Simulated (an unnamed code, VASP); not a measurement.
# Cross-check of SnSb between VASP and the unnamed code, part 2 of 2

Aim: how closely do two programs agree when they are given the same cell, functional and k mesh? The cell is taken from a series of runs on this material, whose earlier steps may have relaxed, scaled, displaced or heated it; both programs get it as it stands.

VASP 6.6.1 and the unnamed code.

So far: Starting point; the unnamed code: relaxation of cell and atoms, PBEsol, pair 1; VASP: relaxation of cell and atoms, PBEsol, pair 1; Differences; the unnamed code: relaxation of cell and atoms, PBEsol, pair 2.

## Step 6: VASP: relaxation of cell and atoms, PBEsol, pair 2

Level of this step: PBEsol; plane waves and PAW (Sn_d, Sb) (VASP).

The same cell, functional, mesh and smearing now go to VASP, with its own data sets.

File INCAR:

```
SYSTEM = SnSb
PREC = Accurate
ENCUT = 500
EDIFF = 1E-07
NELM = 120
ISMEAR = 1
SIGMA = 0.2
LREAL = .FALSE.
ALGO = Normal
GGA = PS
NBANDS = 15
LORBIT = 11
LWAVE = .FALSE.
LCHARG = .FALSE.
ISIF = 3
IBRION = 2
NSW = 80
EDIFFG = -0.005
LASPH = .TRUE.
GGA_COMPAT = .FALSE.
NELMIN = 4
KPAR = 2
```

File POSCAR:

```
SnSb
1.0
   -2.9814220000      2.9814220000      1.5579240000
    2.9814220000     -2.9814220000      1.5579240000
    2.9814220000      2.9814220000     -1.5579240000
Sn Sb
1 1
Direct
    0.0000000000      0.0000000000      0.0000000000
    0.7500000000      0.2500000000      0.5000000000
```

File KPOINTS:

```
Automatic mesh
0
Gamma
16 16 16
0 0 0
```

Potentials, in the order of the species: Sn_d and Sb (PBE family, release 64).

Run with:

```sh
$ mpirun -np 2 vasp_std
```

Numbers of over 12 decimals in the logs are rounded to 6 here.

Output:

```text
[banner, memory and clock lines left out]
running    2 mpi-ranks, on    1 nodes
[...]
[... a notice as in an earlier step ...]

 LDA part: xc-table for (Slater+PW92), standard interpolation
 POSCAR, INCAR and KPOINTS ok, starting setup
[...]
entering main loop
       N       E                     dE             d eps       ncg     rms          rms(c)
DAV:   1     0.111917930879E+03    0.11192E+03   -0.86261E+03 10547   0.140E+03
DAV:   2    -0.147629183598E+00   -0.11207E+03   -0.10989E+03 11632   0.351E+02
DAV:   3    -0.859345501032E+01   -0.84458E+01   -0.83818E+01 12906   0.863E+01
DAV:   4    -0.880382727194E+01   -0.21037E+00   -0.21030E+00 12769   0.150E+01
[...]
DAV:  11    -0.878885551607E+01    0.11654E-06   -0.45191E-07 13039   0.536E-03    0.753E-04
DAV:  12    -0.878885538769E+01    0.12838E-06   -0.53671E-08  8399   0.336E-03    0.289E-04
DAV:  13    -0.878885539354E+01   -0.58508E-08   -0.81314E-09  7391   0.122E-03
   1 F= -.87888554E+01 E0= -.87886468E+01  d E =-.878886E+01
[... from here on, the cycles between the ionic steps are left out ...]
   2 F= -.87894839E+01 E0= -.87893488E+01  d E =-.628505E-03
   3 F= -.87896221E+01 E0= -.87895403E+01  d E =-.766684E-03
   4 F= -.87896990E+01 E0= -.87896528E+01  d E =-.769522E-04
   5 F= -.87897114E+01 E0= -.87896560E+01  d E =-.893635E-04
[...]
reached required accuracy - stopping structural energy minimisation
```

From OUTCAR (step 6):

```text
  Total        0.0031528      0.0031528      0.0068587      0.0000000      0.0000000      0.0000000
  in kB        0.0911632      0.0911632      0.1983182      0.0000000      0.0000000      0.0000000
  external PRESSURE =       0.1268815 kB  Pullay stress =       0.0000000 kB

 POSITION                                       TOTAL-FORCE (eV/Angst)
 -----------------------------------------------------------------------------------
      0.00000      0.00000      0.00000        -0.000000      0.000000     -0.000000
     -0.00000      2.97072      0.78483         0.000000     -0.000000      0.000000
 -----------------------------------------------------------------------------------
    total drift:                               -0.000000      0.000000      0.000000

  FREE ENERGIE OF THE ION-ELECTRON SYSTEM (eV)
  ---------------------------------------------------
  free  energy   TOTEN  =        -8.7897114407 eV

  energy  without entropy=       -8.7895450562  energy(sigma->0) =       -8.78965598

[... 1 part as in an earlier step ...]

[... 3 further parts left out ...]
[key lines of the parts left out:]
E-fermi :   7.7365
```

## Step 7: Differences

What differs besides the data sets and the points named for the pairs above, as far as they apply: the data sets hold 29 valence electrons in the unnamed code (on its PAW soft_1 files) and 19 in VASP. Total energies have different zeros and are not compared.

Both answers:

```
                                         quantity  unnamed  VASP  difference
                                      volume (Å³)   55.40  55.41     -0.01 %
edge a after relaxation, in the typed setting (Å)   4.485  4.485     +0.00 %
```

## Step 8: VASP: relaxation of cell and atoms, PBEsol, pair 3

The relaxed volume is the usual yardstick between codes: in a stiff, nearly cubic crystal its relative difference is about their pressure difference at one cell divided by the bulk modulus. This pair takes another cell of the material, with 8 atoms against 2 for the pair before.

Changes to INCAR since step 6:

```diff
@@ -10,3 +10,3 @@
 GGA = PS
-NBANDS = 15
+NBANDS = 47
 LORBIT = 11
```

File POSCAR:

```
SnSb
1.0
    4.4364190000      0.0000000000      0.0000000000
    0.0000000000      8.4394220000      0.0000000000
    0.0000000000      0.0000000000      7.4305110000
Sn Sb
4 4
Direct
    0.0000000000      0.8070700813      0.9854818868
    0.0000000000      0.1929299187      0.9854818868
    0.4999998873      0.0000000000      0.5727291165
    0.4999998873      0.5000000000      0.4254634708
    0.4999998873      0.7027995519      0.7604370682
    0.4999998873      0.2972004481      0.7604370682
    0.0000000000      0.0000000000      0.3343990743
    0.0000000000      0.5000000000      0.1755706976
```

File KPOINTS:

```
Automatic mesh
0
Gamma
8 4 6
0 0 0
```

Run with:

```sh
$ mpirun -np 2 vasp_std
```

Output:

```text
[banner, memory and clock lines left out]
running    2 mpi-ranks, on    1 nodes
[...]
[... a notice as in an earlier step ...]

 LDA part: xc-table for (Slater+PW92), standard interpolation
 POSCAR, INCAR and KPOINTS ok, starting setup
[...]
entering main loop
       N       E                     dE             d eps       ncg     rms          rms(c)
DAV:   1     0.728052042823E+03    0.72805E+03   -0.33112E+04  5689   0.179E+03
DAV:   2     0.719168844212E+02   -0.65614E+03   -0.64214E+03  5775   0.496E+02
DAV:   3    -0.281509785512E+02   -0.10007E+03   -0.96928E+02  6511   0.178E+02
DAV:   4    -0.338805533886E+02   -0.57296E+01   -0.56521E+01  6674   0.452E+01
[...]
DAV:  13    -0.337856668344E+02   -0.72530E-06   -0.20290E-06  6220   0.992E-03    0.175E-03
DAV:  14    -0.337856669820E+02   -0.14760E-06   -0.19668E-07  5010   0.287E-03    0.709E-04
DAV:  15    -0.337856670585E+02   -0.76501E-07   -0.45270E-08  3912   0.158E-03
   1 F= -.33785667E+02 E0= -.33784408E+02  d E =-.337857E+02
[... from here on, the cycles between the ionic steps are left out ...]
   2 F= -.33785716E+02 E0= -.33784489E+02  d E =-.488271E-04
   3 F= -.33785716E+02 E0= -.33784491E+02  d E =-.488586E-04
   4 F= -.33785741E+02 E0= -.33784509E+02  d E =-.252570E-04
   5 F= -.33785759E+02 E0= -.33784517E+02  d E =-.431454E-04
   6 F= -.33785770E+02 E0= -.33784519E+02  d E =-.108394E-04
 trial-energy change:   -0.000011  1 .order   -0.000011   -0.000017   -0.000005
 step:   1.9693(harm=  1.9693)  dis= 0.00079  next Energy=   -33.785771 (dE=-0.124E-04)
 reached required accuracy - stopping structural energy minimisation
```

Hardware: 2 MPI ranks of Intel Xeon Platinum 8559C (Emerald Rapids), shared host.

Parts of OUTCAR (step 8):

```text
  Total        0.0047714     -0.0081729      0.0073708      0.0000000      0.0000000      0.0000000
  in kB        0.0274796     -0.0470696      0.0424500      0.0000000      0.0000000      0.0000000
  external PRESSURE =       0.0076200 kB  Pullay stress =       0.0000000 kB

 POSITION                                       TOTAL-FORCE (eV/Angst)
 -----------------------------------------------------------------------------------
      0.00000      6.81002      7.32845         0.000000      0.000162     -0.001411
      0.00000      1.62699      7.32845         0.000000     -0.000162     -0.001411
      2.21707      0.00000      4.25921         0.000000      0.000000      0.002003
      2.21707      4.21850      3.16490         0.000000      0.000000     -0.004030
      2.21707      5.92618      5.65497         0.000000     -0.002445      0.000698
      2.21707      2.51083      5.65497         0.000000      0.002445      0.000698
      0.00000      0.00000      2.48515         0.000000      0.000000      0.001172
      0.00000      4.21850      1.30479         0.000000      0.000000      0.002280
 -----------------------------------------------------------------------------------
    total drift:                                0.000735      0.000000      0.000801

  FREE ENERGIE OF THE ION-ELECTRON SYSTEM (eV)
  ---------------------------------------------------
  free  energy   TOTEN  =       -33.7857699019 eV

  energy  without entropy=      -33.7820185938  energy(sigma->0) =      -33.78451947

[... 1 part as in an earlier step ...]

[... 3 further parts left out ...]
[key lines of the parts left out:]
E-fermi :   5.3335
```

The run keeps the 4 symmetry operations of its start, so it cannot find a distortion of lower symmetry.

## Step 9: unnamed code: relaxation of cell and atoms, PBEsol, pair 3

The same cell, functional, mesh and smearing now go to the unnamed code, which takes its cutoff from its data sets.

The cell is taken from a series of runs on this material, whose earlier steps may have relaxed, scaled, displaced or heated it; both programs get it as it stands.

File input.yaml:

```yaml
crystal:
  lattice:
    - [4.436418862, 0.0, 0.0]
    - [0.0, 8.4394220492, 0.0]
    - [0.0, 0.0, 7.43051141]
  atoms:
    - { symbol: Sn, position: [0.0, 0.80707006, 0.9854817779] }
    - { symbol: Sn, position: [0.0, 0.19292994, 0.9854817779] }
    - { symbol: Sn, position: [0.5, 0.0, 0.572729078] }
    - { symbol: Sn, position: [0.5, 0.5, 0.4254634841] }
    - { symbol: Sb, position: [0.5, 0.7027995453, 0.7604370187] }
    - { symbol: Sb, position: [0.5, 0.2972004547, 0.7604370187] }
    - { symbol: Sb, position: [0.0, 0.0, 0.3343991073] }
    - { symbol: Sb, position: [0.0, 0.5, 0.1755707376] }
kpoints:
  mp_grid: { grid: [8, 4, 6] }
hamiltonian:
  xc: pbesol
  pseudopotentials: { kind: paw, paw: { folder: soft_1 }, xc_functional: pbe }
scf:
  occupations: { method: methfessel_paxton, width: 0.2 }
output:
  forces: true
  stress: true
  eigenvalues: true
relax:
  adjacent_minimum: "off"
  f_tol: 0.001
  max_steps: 60
  cell: { stress_tol: 0.01 }
```

Run with:

```sh
$ dft run input.yaml --threads 4 --pin off --max-ram 10240MiB --backend cpu --events-out ev --progress --plain --runs-dir out
```

Output:

```text
[...]
Crystal: 8 atoms, lattice volume = 278.204 Å³
Basis set: ecut = 420 eV, 5455 PW (Γ), exchange–correlation on 60×120×100 points (8 copies of the dense FFT grid, shifted against one another)
Bands: 70, of which v1, the nominal top of the filled ones, is band 58 counted from 1 (57 counted from 0)
Symmetry: 4 space group operations
[...]
- [0.0, 8.437213, 0.0]
    - [0.0, 0.0, 7.433765]
  atoms:
    - { symbol: Sn, position: [0, 0.807059, 0.985482] }
    - { symbol: Sn, position: [0, 0.192941, 0.985482] }
    - { symbol: Sn, position: [0.5, 0.0, 0.572683] }
    - { symbol: Sn, position: [0.5, 0.5, 0.425500] }
    - { symbol: Sb, position: [0.5, 0.702772, 0.760439] }
    - { symbol: Sb, position: [0.5, 0.297228, 0.760439] }
    - { symbol: Sb, position: [0, 0.0, 0.334346] }
    - { symbol: Sb, position: [0, 0.5, 0.175628] }
[key lines of the parts left out:]
SCF converged after 6 iterations
Free energy (F): -49430.576425 eV
Fermi energy:    7.746251 eV
P = ⅓ Tr σ = -0.0003 GPa (-0.003 kbar)
```

Wall time 2.2 min (4 threads of Arm Neoverse V1, shared host); peak memory 1.2 GiB.

## Step 10: Comparison

What differs besides the data sets and the points named for the pairs above, as far as they apply: the data sets hold 116 valence electrons in the unnamed code (on its PAW soft_1 files) and 76 in VASP. Total energies have different zeros and are not compared.

Compared:

```
                                         quantity  unnamed   VASP  difference
                                      volume (Å³)  278.18  278.19     -0.01 %
edge a after relaxation, in the typed setting (Å)   4.435   4.434     +0.02 %
edge b after relaxation, in the typed setting (Å)   8.437   8.437     +0.00 %
edge c after relaxation, in the typed setting (Å)   7.434   7.436     -0.03 %
```

## Step 11: Summary of results

```json
{
  "difference in volume (relaxation of cell and atoms, PBEsol, pair 1)": "0.030 %",
  "difference in volume (relaxation of cell and atoms, PBEsol, pair 2)": "-0.013 %",
  "difference in edge c after relaxation, in the typed setting (relaxation of cell and atoms, PBEsol, pair 3)": "-0.032 %"
}
```

**Reading.** The difference in edge c after relaxation, in the typed setting is -0.032 % (relaxation of cell and atoms, PBEsol, pair 3), within the 1.2 % picked in this series as the mark of a large difference, as far as the stopping tolerances let one tell. The data sets hold unlike numbers of valence electrons (29 in the unnamed code and 19 in VASP and 116 in the unnamed code and 76 in VASP), so part of the differences may come from the potentials. 2 further pairs of this series are not shown here. Such differences can come from data sets, numerical settings and the points named under the comparisons, not from the functional's error against experiment.

[Lines on the potential files, build, host, timing and source positions are cut from VASP's logs without a mark.]

[Logs are printed without paths, hosts, clocks, repeated set-up lines and the standing remarks that a program may print on its own settings, such as how far it seeks lower states.]

[Hosts, paths, dates, database ids (printed as entryN), source tags and the programs' standing remarks are cut or masked in the printed files.]

[VASP runs that did not converge can be left out without a line of their own.]
